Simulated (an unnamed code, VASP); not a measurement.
**AlAs in two plane-wave programs**

Aim: how closely do two programs agree when they are given the same cell, functional and k mesh?

Program: the unnamed code. Level of theory: plane waves, with VASP 6.6.1 beside it; G0W0 gap at PBE. Results are calculated unless marked as measured.

## Step 1: The starting structure

Symmetry: F-43m, No. 216, cubic system. The conventional cell has a = 5.661 Å, b = 5.661 Å, c = 5.661 Å, α = 90.00°, β = 90.00°, γ = 90.00°. Nearest to Al lie 4 As at 2.45 Å. Nearest to As lie 4 Al at 2.45 Å. Farther neighbours are not listed.

## Step 2: VASP: G0W0 gap, PBE

Quasiparticle shifts depend on high empty states and on the cores, so they are the hardest test of two PAW sets.

Lines of VASP's logs that name or quote its potential files are left out.

The input, INCAR:

```
SYSTEM = AlAs
PREC = Accurate
ENCUT = 300
ISMEAR = 0
SIGMA = 0.01
LREAL = .FALSE.
GGA = PE
NBANDS = 136
ALGO = EVGW0
NELMGW = 1
ENCUTGW = 120
NOMEGA = 48
PRECFOCK = Fast
NBANDSGW = 16
LWAVE = .FALSE.
LCHARG = .FALSE.
```

The input, POSCAR:

```
AlAs
1.0
    0.0000000000      2.8304000000      2.8304000000
    2.8304000000      0.0000000000      2.8304000000
    2.8304000000      2.8304000000      0.0000000000
Al As
1 1
Direct
    0.0000000000      0.0000000000      0.0000000000
    0.2500000000      0.2500000000      0.2500000000
```

The input, KPOINTS:

```
Automatic mesh
0
Gamma
4 4 4
0 0 0
```

PAW data sets: Al_GW and As_GW (PBE family, release 64).

On the command line:

```bash
$ mpirun -np 8 vasp_std
```

Numbers of over 12 decimals in the logs are rounded to 6 here.

Output:

```text
[banner, memory and clock lines left out]
running    8 mpi-ranks, on    1 nodes
 distrk:  each k-point on    8 cores,    1 groups
 distr:  one band on    1 cores,    8 groups

 POSCAR found type information on POSCAR AlAs
 POSCAR found :  2 types and       2 ions
|                                                                             |
|           W    W    AA    RRRRR   N    N  II  N    N   GGGG   !!!           |
|           W    W   A  A   R    R  NN   N  II  NN   N  G    G  !!!           |
|           W    W  A    A  R    R  N N  N  II  N N  N  G       !!!           |
|           W WW W  AAAAAA  RRRRR   N  N N  II  N  N N  G  GGG   !            |
|           WW  WW  A    A  R   R   N   NN  II  N   NN  G    G                |
|           W    W  A    A  R    R  N    N  II  N    N   GGGG   !!!           |
|                                                                             |
|     For optimal performance we recommend to set                             |
|       NCORE = 2 up to number-of-cores-per-socket                            |
|     NCORE specifies how many cores store one orbital (NPAR=cpu/NCORE).      |
|     This setting can greatly improve the performance of VASP for DFT.       |
|     The default, NCORE=1 might be grossly inefficient on modern             |
|     multi-core architectures or massively parallel machines. Do your        |
|     Unfortunately you need to use the default for GW and RPA                |
|     calculations (for HF NCORE is supported but not extensively tested      |
|     yet).                                                                   |
|                                                                             |

|                                                                             |
|           W    W    AA    RRRRR   N    N  II  N    N   GGGG   !!!           |
|           W    W   A  A   R    R  NN   N  II  NN   N  G    G  !!!           |
|           W    W  A    A  R    R  N N  N  II  N N  N  G       !!!           |
|           W WW W  AAAAAA  RRRRR   N  N N  II  N  N N  G  GGG   !            |
|           WW  WW  A    A  R   R   N   NN  II  N   NN  G    G                |
|           W    W  A    A  R    R  N    N  II  N    N   GGGG   !!!           |
|                                                                             |
|     The default for ENCUTGWSOFT is different in this version of VASP.       |
|     please manually set ENCUTGWSOFT =120 in the INCAR file.                 |
|                                                                             |

 LDA part: xc-table for (Slater+PW92), standard interpolation
 found WAVECAR, reading the header
 POSCAR, INCAR and KPOINTS ok, starting setup
 FFT: planning ... GRIDC
 FFT: planning ... GRID_SOFT
 FFT: planning ... GRID
 reading WAVECAR
 the WAVECAR file was read successfully
 initial charge from wavefunction

 The Fermi energy was updated, please check that it is located mid-gap
 values below the HOMO (VB) or above the LUMO (CB) will cause erroneous energies
 E-fermi :   4.1706

 calculate exact exchange contribution
 the WAVEDER file was read successfully
energies w=
    0.000    0.000    0.598    0.000    1.194    0.000    1.784    0.000
    2.369    0.000    2.944    0.000    3.510    0.000    4.066    0.000
    4.612    0.000    5.148    0.000    5.674    0.000    6.191    0.000
    6.701    0.000    7.205    0.000    7.705    0.000    8.202    0.000
    8.698    0.000    9.195    0.000    9.695    0.000   10.202    0.000
   10.716    0.000   11.242    0.000   11.781    0.000   12.339    0.000
   12.918    0.000   13.524    0.000   14.161    0.000   14.835    0.000
   15.553    0.000   16.326    0.000   17.162    0.000   18.075    0.000
   19.080    0.000   20.199    0.000   21.457    0.000   22.887    0.000
   24.533    0.000   26.456    0.000   28.739    0.000   31.499    0.000
   34.910    0.000   39.239    0.000   44.913    0.000   52.674    0.000
   63.913    0.000   81.599    0.000  113.394    0.000  186.982    0.000
 responsefunction array rank=     144
 LDA part: xc-table for (Slater+PW92), standard interpolation

 allocating   6 responsefunctions rank=   144
 shmem allocating  48 responsefunctions rank=   144
 response function shared by NCSHMEM nodes    1
 Doing            6  frequencies on each core in blocks of           48
NQ=   1    0.0000    0.0000    0.0000,
|.........|.........|.........|.........|.........|.........|.........|.........
 performed        102000 updates of chi_q(r,r)
 total number of BLAS operations         15.38 Gflops
NQ=   2    0.2500    0.0000    0.0000,
|.........|.........|.........|.........|.........|.........|.........|.........
 performed        326000 updates of chi_q(r,r)
 total number of BLAS operations         49.54 Gflops
NQ=   3    0.5000    0.0000    0.0000,
|.........|.........|.........|.........|.........|.........|.........|.........
 performed        515000 updates of chi_q(r,r)
 total number of BLAS operations         78.40 Gflops
NQ=   4    0.2500    0.2500    0.0000,
|.........|.........|.........|.........|.........|.........|.........|.........
 performed        739000 updates of chi_q(r,r)
 total number of BLAS operations        110.14 Gflops
NQ=   5    0.5000    0.2500    0.0000,
|.........|.........|.........|.........|.........|.........|.........|.........
 performed       1059000 updates of chi_q(r,r)
 total number of BLAS operations        154.74 Gflops
NQ=   6   -0.2500    0.2500    0.0000,
|.........|.........|.........|.........|.........|.........|.........|.........
 performed       1344000 updates of chi_q(r,r)
 total number of BLAS operations        198.19 Gflops
NQ=   7    0.5000    0.5000    0.0000,
|.........|.........|.........|.........|.........|.........|.........|.........
 performed       1507000 updates of chi_q(r,r)
 total number of BLAS operations        218.94 Gflops
NQ=   8   -0.2500    0.5000    0.2500,
|.........|.........|.........|.........|.........|.........|.........|.........
 performed       1722000 updates of chi_q(r,r)
 total number of BLAS operations        254.69 Gflops
 resolving degeneracies of screened two electron integrals

 calculate QP shifts <psi_nk| G(iteration)W_0 |psi_nk>: iteration 1
 entering main loop
```

From OUTCAR (step 2):

```text
ion  position               nearest neighbor table
   1  0.000  0.000  0.000-   2 2.45   2 2.45   2 2.45   2 2.45
   2  0.250  0.250  0.250-   1 2.45   1 2.45   1 2.45   1 2.45

  LATTYP: Found a face centered cubic cell.
 ALAT       =     5.6608000000

 Subroutine GETGRP returns: Found 24 space group operations
 (whereof 24 operations were pure point group operations)

The static configuration has the point symmetry T_d .

 Found      8 irreducible k-points:

   k-points           NKPTS =      8   k-points in BZ     NKDIM =     64   number of bands    NBANDS=    136

   dimension x,y,z NGX =    24 NGY =   24 NGZ =   24
   dimension x,y,z NGXF=    48 NGYF=   48 NGZF=   48

   ENCUT  =  300.0 eV  22.05 Ry    4.70 a.u.   5.65  5.65  5.65*2*pi/ulx,y,z

   NELECT =       8.0000    total number of electrons

  energy-cutoff  :      300.00
  volume of cell :       45.35
      direct lattice vectors                 reciprocal lattice vectors
     0.000000000  2.830400000  2.830400000    -0.176653477  0.176653477  0.176653477
     2.830400000  0.000000000  2.830400000     0.176653477 -0.176653477  0.176653477
     2.830400000  2.830400000  0.000000000     0.176653477  0.176653477 -0.176653477

 k-points in reciprocal lattice and weights: Automatic mesh
   0.00000000  0.00000000  0.00000000       0.016
   0.25000000  0.00000000  0.00000000       0.125
   0.50000000  0.00000000  0.00000000       0.062
   0.25000000  0.25000000  0.00000000       0.094
   0.50000000  0.25000000  0.00000000       0.375
  -0.25000000  0.25000000  0.00000000       0.188
   0.50000000  0.50000000  0.00000000       0.047
  -0.25000000  0.50000000  0.25000000       0.094

 E-fermi :   4.1706

 QP shifts <psi_nk| G(iteration)W_0 |psi_nk>: iteration 1
 for sc-GW calculations column KS-energies equals QP-energies in previous step
 and V_xc(KS)=  KS-energies - (<T + V_ion + V_H > + <T+V_H+V_ion>^1  + <V_x>^1)
 k-point   1 :       0.0000    0.0000    0.0000
  band No.  KS-energies  QP-energies   sigma(KS)   V_xc(KS)     V^pw_x(r,r')   Z            occupation Imag(sigma)
      1      -8.4033      -8.9298     -11.6933     -10.8925     -17.8856       0.6576       2.0000       1.1388
      2       3.4652       2.8922     -12.0281     -11.2821     -13.2998       0.7681       2.0000       0.0783
      3       3.4652       2.8922     -12.0281     -11.2821     -13.2998       0.7681       2.0000       0.0783
      4       3.4652       2.8922     -12.0281     -11.2821     -13.2998       0.7681       2.0000       0.0783
      5       5.5066       5.9334      -9.3809      -9.9356      -5.5065       0.7696       0.0000      -0.0743
      6       7.7245       7.8999      -8.9121      -9.1446      -4.5572       0.7543       0.0000      -0.1024
      7       7.7245       7.8999      -8.9121      -9.1446      -4.5572       0.7543       0.0000      -0.1024
      8       7.7245       7.8999      -8.9121      -9.1446      -4.5572       0.7543       0.0000      -0.1024
    ...

 k-point   2 :       0.2500    0.0000    0.0000
  band No.  KS-energies  QP-energies   sigma(KS)   V_xc(KS)     V^pw_x(r,r')   Z            occupation Imag(sigma)
      1      -7.8234      -8.3314     -11.8334     -11.0817     -17.8140       0.6757       2.0000       1.0734
      2       0.0684      -0.5576     -11.1084     -10.2527     -13.3363       0.7315       2.0000       0.1331
      3       2.9827       2.3886     -11.8509     -11.0722     -13.2221       0.7630       2.0000       0.0809
      4       2.9827       2.3886     -11.8509     -11.0722     -13.2221       0.7630       2.0000       0.0809
      5       6.0600       6.3241      -9.0068      -9.3509      -5.0378       0.7674       0.0000      -0.0807
      6       8.3505       8.5216      -8.9144      -9.1421      -4.3937       0.7512       0.0000      -0.1168
      7       8.3505       8.5216      -8.9144      -9.1421      -4.3937       0.7512       0.0000      -0.1168
      8       9.9078      10.1424      -9.5113      -9.8267      -4.7294       0.7436       0.0000      -0.1619
    ...

 k-point   3 :       0.5000    0.0000    0.0000
  band No.  KS-energies  QP-energies   sigma(KS)   V_xc(KS)     V^pw_x(r,r')   Z            occupation Imag(sigma)
      1      -6.9748      -7.4273     -12.1813     -11.5232     -17.8453       0.6874       2.0000       0.9470
      2      -2.1253      -2.8112     -10.5908      -9.6121     -13.8885       0.7008       2.0000       0.2744
      3       2.6349       2.0187     -11.8076     -10.9957     -13.3132       0.7590       2.0000       0.0860
      4       2.6349       2.0187     -11.8076     -10.9957     -13.3132       0.7590       2.0000       0.0860
      5       5.5859       5.8213      -8.9406      -9.2461      -5.0937       0.7704       0.0000      -0.0748
      6       8.1192       8.2480      -8.5836      -8.7539      -4.1429       0.7564       0.0000      -0.1116
      7       8.1192       8.2480      -8.5836      -8.7539      -4.1429       0.7564       0.0000      -0.1116
      8      11.2013      11.0860      -7.6859      -7.5320      -2.4563       0.7492       0.0000      -0.2587
    ...

 k-point   4 :       0.2500    0.2500    0.0000
  band No.  KS-energies  QP-energies   sigma(KS)   V_xc(KS)     V^pw_x(r,r')   Z            occupation Imag(sigma)
      1      -7.6231      -8.1212     -11.8744     -11.1462     -17.7864       0.6840       2.0000       1.0520
      2       0.2447      -0.3361     -11.3412     -10.5516     -13.4861       0.7356       2.0000       0.1274
      3       2.1141       1.4757     -11.4919     -10.6466     -13.0894       0.7552       2.0000       0.0879
      4       2.1141       1.4757     -11.4919     -10.6466     -13.0894       0.7552       2.0000       0.0879
      5       6.0224       6.0929      -8.3812      -8.4727      -4.4169       0.7690       0.0000      -0.0833
      6       7.2202       7.3859      -8.7702      -8.9870      -4.6032       0.7642       0.0000      -0.0951
      7      10.2786      10.4867      -9.4580      -9.7405      -4.4457       0.7369       0.0000      -0.1795
      8      10.2786      10.4867      -9.4580      -9.7405      -4.4457       0.7369       0.0000      -0.1795
    ...

[... 4 further parts left out ...]
```

[end of part 1 of 2]

[Lines on the potential files, build, host, timing and source positions are cut from VASP's logs without a mark.]

[Logs are printed without paths, hosts, clocks, repeated set-up lines and the standing remarks that a program may print on its own settings, such as how far it seeks lower states.]

[Hosts, paths, dates, database ids (printed as entryN), source tags and the programs' standing remarks are cut or masked in the printed files.]
